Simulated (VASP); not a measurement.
# CsO2 in VASP: work function with PBE

Aim: the work function of CsO2 with PBE.

Everything below comes from runs of VASP 6.6.1. Logs are shortened: lines on timing, memory, paths and dates and some standing lists are left out, and cuts for length are marked.

### Step 1. The cell of the first run

The cell holds a slab with vacuum, 12 atoms: a = 4.851 Å, b = 4.851 Å, c = 24.497 Å, α = 90.00°, β = 90.00°, γ = 81.48°.

### Step 2. Work function, PBE (the (1 1 0) slab of CsO2, cut from the database cell, not relaxed)

Input file INCAR:

```
PREC = Accurate ; ENCUT = 520
EDIFF = 1E-7 ; ISMEAR = 0
SIGMA = 0.05 ; LREAL = False
LASPH = True ; NELM = 60
ALGO = Normal ; ISIF = 2
LWAVE = False ; LCHARG = True
LDIPOL = True ; IDIPOL = 3
DIPOL = 0.5 0.5 0.500 ; GGA = PE
LELF = True ; LVHAR = True
LVACPOTAV = True
```

Input file KPOINTS:

```
Automatic mesh
0
Gamma
  6 6 1
```

Input file POSCAR:

```
CsO2
1.0
    4.8505040460      0.0000000000      0.0000000000
    0.7182471073      4.7970314355      0.0000000000
    0.0000000000      0.0000000000     24.4971511781
Cs O
4 8
Direct
    0.5000000000      0.5000000000      0.3061580486
    0.0000000000      0.0000000000      0.4353860162
    0.5000000000      0.5000000000      0.5646139838
    0.0000000000      0.0000000000      0.6938419514
    0.0811000000      0.0811000000      0.3061580486
    0.9189000000      0.9189000000      0.3061580486
    0.5811000000      0.5811000000      0.4353860162
    0.4189000000      0.4189000000      0.4353860162
    0.0811000000      0.0811000000      0.5646139838
    0.9189000000      0.9189000000      0.5646139838
    0.5811000000      0.5811000000      0.6938419514
    0.4189000000      0.4189000000      0.6938419514
```

Potentials or basis: VASP PAW PBE potentials, release 64 (Cs_sv, O).

The run is started by

```sh
$ cat potpaw_PBE.64/Cs_sv/POTCAR potpaw_PBE.64/O/POTCAR > POTCAR
$ mpirun -np 1 vasp_std > vasp.out
```

OUTCAR:

```text
PREC = Accurate
   ENCUT = 520
   EDIFF = 1E-7
   ISMEAR = 0
   LREAL = False
   LASPH = True
   NELM = 60
   ISIF = 2
   GGA = PE

 ion  position               nearest neighbor table
   1  0.500  0.500  0.306-
   2  0.000  0.000  0.435-
   3  0.500  0.500  0.565-
   4  0.000  0.000  0.694-
   5  0.081  0.081  0.306-   6 1.19
   6  0.919  0.919  0.306-   5 1.19
   7  0.581  0.581  0.435-   8 1.19
   8  0.419  0.419  0.435-   7 1.19
   9  0.081  0.081  0.565-  10 1.19
  10  0.919  0.919  0.565-   9 1.19
  11  0.581  0.581  0.694-  12 1.19
  12  0.419  0.419  0.694-  11 1.19

  LATTYP: Found a base centered orthorhombic cell.
 ALAT       =     6.3314341188
 B/A-ratio  =     1.1608744342
 C/A-ratio  =     3.8691314982

  Lattice vectors:

 A1 = (  -0.7182471073,  -4.7970314355,   0.0000000000)
 A2 = (   4.8505040460,   0.0000000000,   0.0000000000)
 A3 = (   0.0000000000,   0.0000000000,  24.4971511781)

Analysis of symmetry for initial positions (statically):
=====================================================================
 Subroutine PRICEL returns:
 Original cell was already a primitive cell.

 Routine SETGRP: Setting up the symmetry group for a
 base centered orthorhombic supercell.

 Subroutine GETGRP returns: Found  8 space group operations
 (whereof  4 operations were pure point group operations)
 out of a pool of  8 trial point group operations.

The static configuration has the point symmetry C_2v.
 The point group associated with its full space group is D_2h.

Analysis of symmetry for dynamics (positions and initial velocities):
=====================================================================
 Subroutine PRICEL returns:
 Original cell was already a primitive cell.

 Routine SETGRP: Setting up the symmetry group for a
 base centered orthorhombic supercell.

 Subroutine GETGRP returns: Found  8 space group operations
 (whereof  4 operations were pure point group operations)
 out of a pool of  8 trial point group operations.

The dynamic configuration has the point symmetry C_2v.
 The point group associated with its full space group is D_2h.

 Subroutine INISYM returns: Found  8 space group operations
 (whereof  4 operations are pure point group operations),
 and found     1 'primitive' translations

----------------------------------------------------------------------------------------

                                     Primitive cell

  volume of cell :     570.0002

  direct lattice vectors                    reciprocal lattice vectors
     4.850504046  0.000000000  0.000000000     0.206164141 -0.030868423  0.000000000
     0.718247107  4.797031436  0.000000000     0.000000000  0.208462257  0.000000000
     0.000000000  0.000000000 24.497151178     0.000000000  0.000000000  0.040821073

  length of vectors
     4.850504046  4.850504046 24.497151178     0.208462257  0.208462257  0.040821073

  position of ions in fractional coordinates (direct lattice)
     0.500000000  0.500000000  0.306158049
     0.000000000  0.000000000  0.435386016
     0.500000000  0.500000000  0.564613984
     0.000000000  0.000000000  0.693841951
     0.081100000  0.081100000  0.306158049
     0.918900000  0.918900000  0.306158049
     0.581100000  0.581100000  0.435386016
     0.418900000  0.418900000  0.435386016
     0.081100000  0.081100000  0.564613984
     0.918900000  0.918900000  0.564613984
     0.581100000  0.581100000  0.693841951
     0.418900000  0.418900000  0.693841951

  ion indices of the primitive-cell ions
   primitive index   ion index
                 1           1
                 2           2
                 3           3
                 4           4
                 5           5
                 6           6
                 7           7
                 8           8
                 9           9
                10          10
                11          11
                12          12

----------------------------------------------------------------------------------------

 KPOINTS: Automatic mesh

Automatic generation of k-mesh.
 Grid dimensions read from file:
 generate k-points for:    6    6    1

 Generating k-lattice:

  Cartesian coordinates                     Fractional coordinates (reciprocal lattice)
     0.034360690 -0.005144737  0.000000000     0.166666667 -0.000000000  0.000000000
     0.000000000  0.034743710  0.000000000     0.000000000  0.166666667  0.000000000
     0.000000000  0.000000000  0.040821073     0.000000000  0.000000000  1.000000000

  Length of vectors
     0.034743710  0.034743710  0.040821073

  Shift w.r.t. Gamma in fractional coordinates (k-lattice)
     0.000000000  0.000000000  0.000000000

 Subroutine IBZKPT returns following result:
 ===========================================

 Found     13 irreducible k-points:

 Following reciprocal coordinates:
            Coordinates               Weight
  0.000000  0.000000  0.000000      1.000000
  0.166667  0.000000  0.000000      4.000000
  0.333333  0.000000  0.000000      4.000000
  0.500000  0.000000  0.000000      2.000000
  0.166667  0.166667  0.000000      2.000000
  0.333333  0.166667  0.000000      4.000000
  0.500000  0.166667  0.000000      4.000000
 -0.333333  0.166667  0.000000      4.000000
 -0.166667  0.166667  0.000000      2.000000
  0.333333  0.333333  0.000000      2.000000
  0.500000  0.333333  0.000000      4.000000
 -0.333333  0.333333  0.000000      2.000000
  0.500000  0.500000  0.000000      1.000000
   k-points           NKPTS =     13   k-points in BZ     NKDIM =     13   number of bands    NBANDS=     50
   number of dos      NEDOS =    301   number of ions     NIONS =     12
   total plane-waves  NPLWV = 248832
   dimension x,y,z NGX =    36 NGY =   36 NGZ =  192
   dimension x,y,z NGXF=    72 NGYF=   72 NGZF=  384
   ions per type =               4   8
   NGX,Y,Z   is equivalent  to a cutoff of  12.34, 12.34, 13.03 a.u.
   NGXF,Y,Z  is equivalent  to a cutoff of  24.68, 24.68, 26.06 a.u.
 SYSTEM =  unknown system
   PREC   = accura    normal or accurate (medium, high low for compatibility)
   ISTART =      0    job   : 0-new  1-cont  2-samecut
   ICHARG =      2    charge: 1-file 2-atom 10-const
   ISPIN  =      1    spin polarized calculation?
   LNONCOLLINEAR =      F non collinear calculations
   LSORBIT =      F    spin-orbit coupling
   LASPH  =      T    aspherical Exc in radial PAW
   ENCUT  =  520.0 eV  38.22 Ry    6.18 a.u.   9.02  9.02 45.55*2*pi/ulx,y,z
   NELM   =     60;   NELMIN=  2; NELMDL= -5     # of ELM steps
   EDIFF  = 0.1E-06   stopping-criterion for ELM
   LREAL  =      F    real-space projection
   EDIFFG = 0.1E-05   stopping-criterion for IOM
   NSW    =      0    number of steps for IOM
   IBRION =     -1    ionic relax: 0-MD 1-quasi-New 2-CG
   NFREE  =      0    steps in history (QN), initial steepest desc. (CG)
   ISIF   =      2    stress and relaxation
   ISYM   =      2    0-nonsym 1-usesym 2-fastsym
   POTIM  = 0.5000    time-step for ionic-motion
   TEBEG  =    0.0;   TEEND  =   0.0 temperature during run
   PSTRESS=    0.0 pullay stress
   NELECT =      84.0000    total number of electrons
   NUPDOWN=      -1.0000    fix difference up-down
   EMIN   =  10.00;   EMAX   =-10.00  energy-range for DOS
   EFERMI =   0.00;   METHOD = LEGACY
   ISMEAR =     0;   SIGMA  =   0.05  broadening in eV -4-tet -1-fermi 0-gaus
   EFERMI_NEDOS =   21; number of points for ismear=-14 and -15
   IALGO  =     38    algorithm
   IMIX   =      4    mixing-type and parameters
     AMIX     =   0.40;   BMIX     =  1.00
     AMIX_MAG =   1.60;   BMIX_MAG =  1.00
  volume/ion in A,a.u.               =      47.50       320.55
  Fermi-wavevector in a.u.,A,eV,Ry     =   0.864721  1.634087 10.173665  0.747743
  Thomas-Fermi vector in A             =   1.982860
   LORBIT       =      0    0 simple, 1 ext, 2 COOP (PROOUT), +10 PAW based schemes
   GGA     = PE    functional components
   LHFCALC =     F    Hartree Fock is set to
   AEXX    =    0.0000 exact exchange contribution
   IVDW    =     0    specifies the selected vdW correction
   LEPSILON=     F    determine dielectric tensor
   LRPA    =     F    only Hartree local field effects (RPA)
 non-spin polarized calculation
 Gauss-broadening in eV      SIGMA  =   0.05
  energy-cutoff  :      520.00
  volume of cell :      570.00
 maximum number of plane-waves:     15414
   NGX = 19   NGY = 19   NGZ = 91

 dipolmoment           0.000000      0.000000      0.000000 electrons x Angstroem

 number of electron      83.9999973 magnetization

 dipolmoment           0.000000      0.000000     -0.000000 electrons x Angstroem

 Free energy of the ion-electron system (eV)
  ---------------------------------------------------
  ext. energy  EPLUGINS =         0.00000000
  ---------------------------------------------------
  free energy    TOTEN  =       -49.64139617 eV

  energy without entropy =      -49.58486687  energy(sigma->0) =      -49.61313152

 E-fermi :  -0.4822     XC(G=0):  -4.5012

 val. band max:       -0.4856531100   @ k =   0.3333   0.0000   0.0000
 cond. band min:      -0.4730180425   @ k =   0.5000   0.1667   0.0000
 fundamental gap:      0.0126350675
 Fermi energy:        -0.4822065243

 k-point     1 :       0.0000    0.0000    0.0000
  band No.  band energies     occupation
      1     -27.4705      2.00000
      2     -27.4618      2.00000
      3     -27.4294      2.00000
      4     -27.4294      2.00000
      5     -22.4943      2.00000
      6     -22.4941      2.00000
[... 42 lines left out ...]
     49       3.3170      0.00000
     50       3.8703      0.00000

 k-point     2 :       0.1667    0.0000    0.0000
  band No.  band energies     occupation
      1     -27.4688      2.00000
      2     -27.4613      2.00000
      3     -27.4285      2.00000
      4     -27.4285      2.00000
      5     -22.4950      2.00000
      6     -22.4948      2.00000
[... 42 lines left out ...]
     49       3.3924      0.00000
     50       3.8941      0.00000

 k-point     3 :       0.3333    0.0000    0.0000
  band No.  band energies     occupation
      1     -27.4648      2.00000
      2     -27.4604      2.00000
      3     -27.4265      2.00000
      4     -27.4264      2.00000
      5     -22.4962      2.00000
      6     -22.4961      2.00000
[... 42 lines left out ...]
     49       3.2372      0.00000
     50       3.6473      0.00000

 k-point     4 :       0.5000    0.0000    0.0000
  band No.  band energies     occupation
      1     -27.4614      2.00000
      2     -27.4614      2.00000
      3     -27.4254      2.00000
      4     -27.4254      2.00000
      5     -22.4969      2.00000
      6     -22.4969      2.00000
[... 416 lines left out ...]
 k-point    12 :      -0.3333    0.3333    0.0000
  band No.  band energies     occupation
      1     -27.4605      2.00000
      2     -27.4605      2.00000
      3     -27.4246      2.00000
      4     -27.4244      2.00000
      5     -22.4894      2.00000
      6     -22.4894      2.00000
[... 42 lines left out ...]
     49       3.9147      0.00000
     50       3.9186      0.00000

 k-point    13 :       0.5000    0.5000    0.0000
  band No.  band energies     occupation
      1     -27.4615      2.00000
      2     -27.4586      2.00000
      3     -27.4240      2.00000
      4     -27.4239      2.00000
      5     -22.4809      2.00000
      6     -22.4808      2.00000
[... 42 lines left out ...]
     49       3.7087      0.00000
     50       3.8241      0.00000

------------------------ aborting loop because EDIFF is reached ----------------------------------------

  FORCE on cell =-STRESS in cart. coord.  units (eV):
  Direction    XX          YY          ZZ          XY          YZ          ZX
  --------------------------------------------------------------------------------------
  -------------------------------------------------------------------------------------
  Total       26.5509010     19.3172454     -0.9251789     24.1560828      0.0000000      0.0000000
  in kB       74.6302382     54.2976160     -2.6005264     67.8987962      0.0000000      0.0000000
  external PRESSURE =      42.1091093 kB  Pullay stress =       0.0000000 kB

 VOLUME and BASIS-vectors are now :
 -----------------------------------------------------------------------------
  energy-cutoff  :      520.00
  volume of cell :      570.00
      direct lattice vectors                 reciprocal lattice vectors
     4.850504046  0.000000000  0.000000000     0.206164141 -0.030868423  0.000000000
     0.718247107  4.797031436  0.000000000     0.000000000  0.208462257  0.000000000
     0.000000000  0.000000000 24.497151178     0.000000000  0.000000000  0.040821073

 POSITION                                       TOTAL-FORCE (eV/Angst)
 -----------------------------------------------------------------------------------
      2.78438      2.39852      7.50000         0.000000      0.000000      0.074111
      0.00000      0.00000     10.66572         0.000000      0.000000      0.020383
      2.78438      2.39852     13.83143         0.000000      0.000000     -0.020383
      0.00000      0.00000     16.99715         0.000000      0.000000     -0.074111
      0.45163      0.38904      7.50000         7.996282      6.888154      0.012451
      5.11713      4.40799      7.50000        -7.996282     -6.888154      0.012451
      3.23600      2.78755     10.66572         8.210650      7.072815     -0.058190
      2.33275      2.00948     10.66572        -8.210650     -7.072815     -0.058190
      0.45163      0.38904     13.83143         8.210650      7.072815      0.058190
      5.11713      4.40799     13.83143        -8.210650     -7.072815      0.058190
      3.23600      2.78755     16.99715         7.996282      6.888154     -0.012451
      2.33275      2.00948     16.99715        -7.996282     -6.888154     -0.012451
 -----------------------------------------------------------------------------------
    total drift:                                0.000000      0.000000     -0.000000

  FREE ENERGIE OF THE ION-ELECTRON SYSTEM (eV)
  ---------------------------------------------------
  free  energy   TOTEN  =       -49.6413961664 eV

  energy  without entropy=      -49.5848668664  energy(sigma->0) =      -49.61313152

 vacuum level on the upper side and lower side of the slab         2.169         2.169
```

It took 18 min on 1 thread of Intel Xeon Platinum 8259CL at 2.50GHz (Skylake/Cascade Lake), shared host; peak memory 0.71 GiB.

Results:

```
Free energy                     : -49.6414 eV
Largest force                   : 10.837 eV/Å
Band gap on the k mesh          : none (metal or under the smearing width)
Work function of the upper face : 2.65 eV
Work function of the lower face : 2.65 eV
```

Forces on the atoms (eV/Å):
```
Cs   0.000  0.000  0.074
Cs   0.000  0.000  0.020
Cs   0.000  0.000 -0.020
Cs   0.000  0.000 -0.074
O    7.996  6.888  0.012
O   -7.996 -6.888  0.012
O    8.211  7.073 -0.058
O   -8.211 -7.073 -0.058
O    8.211  7.073  0.058
O   -8.211 -7.073  0.058
O    7.996  6.888 -0.012
O   -7.996 -6.888 -0.012
```

Caveat: the standard files for N, O and F lose accuracy on very short bonds. The run has no spin-orbit coupling, so splittings on Cs are missing.
